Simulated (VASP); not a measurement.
# Y2ScGa2Ag: convergence with the SCF solver, part 3 of 3

Aim: find what the SCF solver change for Y2ScGa2Ag, and what they cost. The atoms are off their equilibrium sites, so that forces can be compared too. The series runs use r2SCAN, on a cell relaxed with PBE. The cell is invented: it takes the structure of a Materials Project entry for Y2Ga3Ag (space group 156 there), with some of its atoms replaced by other elements, volume scaled by an estimate. It may not be a known or stable phase.

VASP 6.6.1, plane waves and PAW; the level of theory is named at each step.

Still holding for the runs below: The k-mesh is coarse for a metal.

So far. Step 4 (SCF solver: ALGO = Fast): Against the first of the series the energy stays within 0.01 meV an atom; the pressure moves by -0.03 GPa, after 32 cycles in 8.2 min. Step 6 (SCF solver: ALGO = All): Against the first of the series the energy stays within 0.01 meV an atom and the pressure within 0.01 GPa, after 37 cycles in 6.6 min.

### Step 8. SCF solver: AMIX = 0.1, BMIX = 0.01

Level of this step: r2SCAN; plane waves and PAW (Ag, Y_sv, Ga_d, Sc_sv); invented cell (VASP).

Input file INCAR:

```
SYSTEM = Y2ScGa2Ag
PREC = Accurate
ENCUT = 400
EDIFF = 1E-06
NELM = 100
ISMEAR = -1
SIGMA = 0.05
LREAL = .FALSE.
ALGO = Normal
METAGGA = R2SCAN
LASPH = .TRUE.
LORBIT = 11
LWAVE = .FALSE.
LCHARG = .FALSE.
KPAR = 2
ISIF = 2
AMIX = 0.1
BMIX = 0.01
```

Input file POSCAR:

```
Y2ScGa2Ag
1.0
    4.7104802142     -0.0000000195      0.0000000000
   -2.3552406423      4.0793953217      0.0000000000
    0.0000000000      0.0000000000      7.0190783540
Ag Y Ga Sc
1 2 2 1
Direct
   -0.0017800000      0.0000030000      0.0089190000
    0.6521630000      0.3299400000      0.2334960000
    0.6683560000      0.3366870000      0.7601960000
    0.3342540000      0.6691900000      1.0035860000
    0.3316400000      0.6637830000      0.4940380000
    0.0030870000      0.0095870000      0.4958980000
```

Input file KPOINTS:

```
Automatic mesh
0
Gamma
6 6 3
0 0 0
```

PAW data sets: Ag, Y_sv, Ga_d and Sc_sv (PBE family, release 64).

Started as:

```
> mpirun -np 2 vasp_std
```

The log of the run:

```text
[... set-up lines as in an earlier step ...]
 entering main loop
       N       E                     dE             d eps       ncg     rms          rms(c)
[... 5 cycles as in an earlier step ...]
DAV:   6    -0.998944475366E+02    0.16527E+02   -0.81973E+00  6464   0.199E+01    0.344E+01
DAV:   7    -0.990312120842E+02    0.86324E+00   -0.67045E+00  6776   0.134E+01    0.248E+01
DAV:   8    -0.996482164595E+02   -0.61700E+00   -0.52772E+00  6688   0.115E+01    0.136E+01
DAV:   9    -0.996013812079E+02    0.46835E-01   -0.14888E+01  6904   0.200E+01    0.101E+01
[...]
DAV:  21    -0.990146678512E+02   -0.17105E-05   -0.13382E-05  6104   0.229E-02    0.102E-02
DAV:  22    -0.990146666370E+02    0.12142E-05   -0.17400E-06  3568   0.841E-03    0.104E-02
DAV:  23    -0.990146659188E+02    0.71815E-06   -0.12723E-06  3832   0.932E-03
   1 F= -.99014666E+02 E0= -.99007456E+02  d E =-.144200E-01
```

Elapsed: 4 min, on 2 MPI ranks of Intel Xeon 6975P-C (Granite Rapids), shared host; peak memory 0.76 GiB; 7.9 min of CPU time.

From OUTCAR (step 8):

```text
  Total       -1.4357460     -1.0139871      0.0100190      0.1255871     -0.0097329     -0.0251188
  in kB      -17.0548191    -12.0448649      0.1190124      1.4918136     -0.1156144     -0.2983790
  external PRESSURE =      -9.6602239 kB  Pullay stress =       0.0000000 kB

 POSITION                                       TOTAL-FORCE (eV/Angst)
 -----------------------------------------------------------------------------------
      4.70209      0.00001      0.06260        -0.036931      0.023704     -0.200991
      2.29491      1.34596      1.63893         0.318361      0.145050      0.169568
      2.35530      1.37348      5.33588        -0.033376     -0.006853      0.009652
     -0.00161      2.72989      0.02517        -0.104539     -0.067719     -0.027132
     -0.00119      2.70783      3.46769        -0.098345      0.304570      0.078080
     -0.00804      0.03911      3.48075        -0.045171     -0.398752     -0.029177
 -----------------------------------------------------------------------------------
    total drift:                                0.000896      0.002268      0.019946

  FREE ENERGIE OF THE ION-ELECTRON SYSTEM (eV)
  ---------------------------------------------------
  free  energy   TOTEN  =       -99.0146659188 eV

  energy  without entropy=      -99.0002459034  energy(sigma->0) =      -99.00745591

[... 2 parts as in an earlier step ...]

[... 1 further part left out ...]
[key lines of the parts left out:]
E-fermi :   4.9556
```

Against the first of the series the energy stays within 0.01 meV an atom; the pressure moves by +0.03 GPa, after 23 cycles in 4 min.

### Step 9. SCF solver: AMIX = 0.8

Changes to INCAR since step 8:

```diff
@@ -16,3 +16,2 @@
 ISIF = 2
-AMIX = 0.1
-BMIX = 0.01
+AMIX = 0.8
```

POSCAR is that of step 8.

KPOINTS is that of step 8.

Started as:

```
> mpirun -np 2 vasp_std
```

The log of the run:

```text
[... set-up lines as in an earlier step ...]
 entering main loop
       N       E                     dE             d eps       ncg     rms          rms(c)
[... 5 cycles as in an earlier step ...]
DAV:   6    -0.102769667309E+03    0.13652E+02   -0.71689E+01  6318   0.543E+01    0.234E+01
DAV:   7    -0.104388942313E+03   -0.16193E+01   -0.17048E+02  6834   0.699E+01    0.193E+01
DAV:   8    -0.100943445068E+03    0.34455E+01   -0.18438E+01  6134   0.222E+01    0.160E+01
DAV:   9    -0.996143642844E+02    0.13291E+01   -0.69739E+00  5646   0.165E+01    0.651E+00
[...]
DAV:  16    -0.990146576706E+02    0.46670E-04   -0.33962E-04  7176   0.114E-01    0.376E-02
DAV:  17    -0.990146664547E+02   -0.87841E-05   -0.64452E-05  6848   0.433E-02    0.121E-02
DAV:  18    -0.990146669614E+02   -0.50667E-06   -0.59399E-06  5312   0.144E-02
   1 F= -.99014667E+02 E0= -.99007458E+02  d E =-.144183E-01
```

It took 3.3 min on 2 MPI ranks; peak memory 0.75 GiB; 6.5 min of CPU time.

From OUTCAR (step 9):

```text
  Total       -1.4354750     -1.0142775      0.0146463      0.1255671     -0.0096377     -0.0251868
  in kB      -17.0516008    -12.0483146      0.1739794      1.4915757     -0.1144841     -0.2991863
  external PRESSURE =      -9.6419787 kB  Pullay stress =       0.0000000 kB

 POSITION                                       TOTAL-FORCE (eV/Angst)
 -----------------------------------------------------------------------------------
      4.70209      0.00001      0.06260        -0.036902      0.023770     -0.200290
      2.29491      1.34596      1.63893         0.318448      0.145055      0.169427
      2.35530      1.37348      5.33588        -0.033369     -0.006868      0.009660
     -0.00161      2.72989      0.02517        -0.104576     -0.067703     -0.027496
     -0.00119      2.70783      3.46769        -0.098354      0.304721      0.078189
     -0.00804      0.03911      3.48075        -0.045247     -0.398976     -0.029491
 -----------------------------------------------------------------------------------
    total drift:                                0.000778      0.002103      0.020203

  FREE ENERGIE OF THE ION-ELECTRON SYSTEM (eV)
  ---------------------------------------------------
  free  energy   TOTEN  =       -99.0146669614 eV

  energy  without entropy=      -99.0002487030  energy(sigma->0) =      -99.00745783

[... 2 parts as in an earlier step ...]

[... 1 further part left out ...]
[key lines of the parts left out:]
E-fermi :   4.9556
```

Against the first of the series the energy stays within 0.01 meV an atom; the pressure moves by +0.03 GPa, after 18 cycles in 3.3 min.

### Step 10. SCF solver: IMIX = 1, AMIX = 0.2

Changes to INCAR since step 9:

```diff
@@ -16,2 +16,3 @@
 ISIF = 2
-AMIX = 0.8
+IMIX = 1
+AMIX = 0.2
```

POSCAR is that of step 9.

KPOINTS is that of step 9.

Started as:

```
> mpirun -np 2 vasp_std
```

The log of the run:

```text
[... set-up lines as in an earlier step ...]
 entering main loop
       N       E                     dE             d eps       ncg     rms          rms(c)
[... 5 cycles as in an earlier step ...]
DAV:   6    -0.994595099639E+02    0.16962E+02   -0.10910E+01  6158   0.237E+01    0.302E+01
DAV:   7    -0.992787709836E+02    0.18074E+00   -0.29585E+00  7216   0.793E+00    0.257E+01
DAV:   8    -0.991196034402E+02    0.15917E+00   -0.33057E-01  6696   0.309E+00    0.217E+01
 hard stop encountered!  aborting job ...
 [... a notice as in an earlier step ...]

 soft stop encountered!  aborting job ...
```

The job ended after 90 s (2 MPI ranks).

The run was stopped at its time limit, by a STOPCAR file.

More ranks or a longer limit would be the way on.

### Step 11. The SCF solver series as a table

This step: convergence of r2SCAN results with the solver; plane waves and PAW; invented cell (VASP 6.6.1).

No new run; the numbers come from the runs before.

Differences are taken from the run with ALGO = Normal. Results of the series, by row:

```
                setting     status  energy less the reference (meV/atom)  pressure (GPa)  largest force difference (meV/Å)  SCF cycles  wall time (s)
          ALGO = Normal  converged                                     0         -0.9939                                 0          16            205
            ALGO = Fast  converged                              -0.00219          -1.026                             0.741          32          490.1
        ALGO = VeryFast    timeout                                     -               -                                 -           -          528.1
             ALGO = All  converged                              0.002475         -0.9942                             0.803          37          393.1
          ALGO = Damped    timeout                                     -               -                                 -           -          519.1
AMIX = 0.1, BMIX = 0.01  converged                               1.12e-4          -0.966                             0.314          23            238
             AMIX = 0.8  converged                              -2.08e-4         -0.9642                             0.476          18            196
   IMIX = 1, AMIX = 0.2    timeout                                     -               -                                 -           -             90
```

### Step 12. What came out

- fewest SCF cycles: ALGO = Normal (16)
- most SCF cycles among converged runs: ALGO = All (37)
- spread of the pressure over the SCF solver: 0.0614 GPa
- spread of the energy over the SCF solver: 0.00467 meV/atom

All SCF solvers that converged agree within 0.05 meV an atom. No setting beats the 3.4 min of ALGO = Normal by a fifth or more; the slowest converged run is ALGO = Fast, at 8.2 min. On a shared host such times are rough. ALGO = VeryFast, ALGO = Damped and IMIX = 1, AMIX = 0.2 did not converge.

[Lines on the potential files, build, host, timing and source positions are cut from VASP's logs without a mark.]

[Logs are printed without paths, hosts, clocks, repeated set-up lines and the standing remarks that a program may print on its own settings, such as how far it seeks lower states.]

[Hosts, paths, dates, database ids (printed as entryN), source tags and the programs' standing remarks are cut or masked in the printed files.]

[A measured line is paired with the nearest computed mode of its activity, which favours agreement.]

[In band tables of VASP the shares of atoms and orbitals are scaled to a sum of 1 inside the atoms' spheres.]
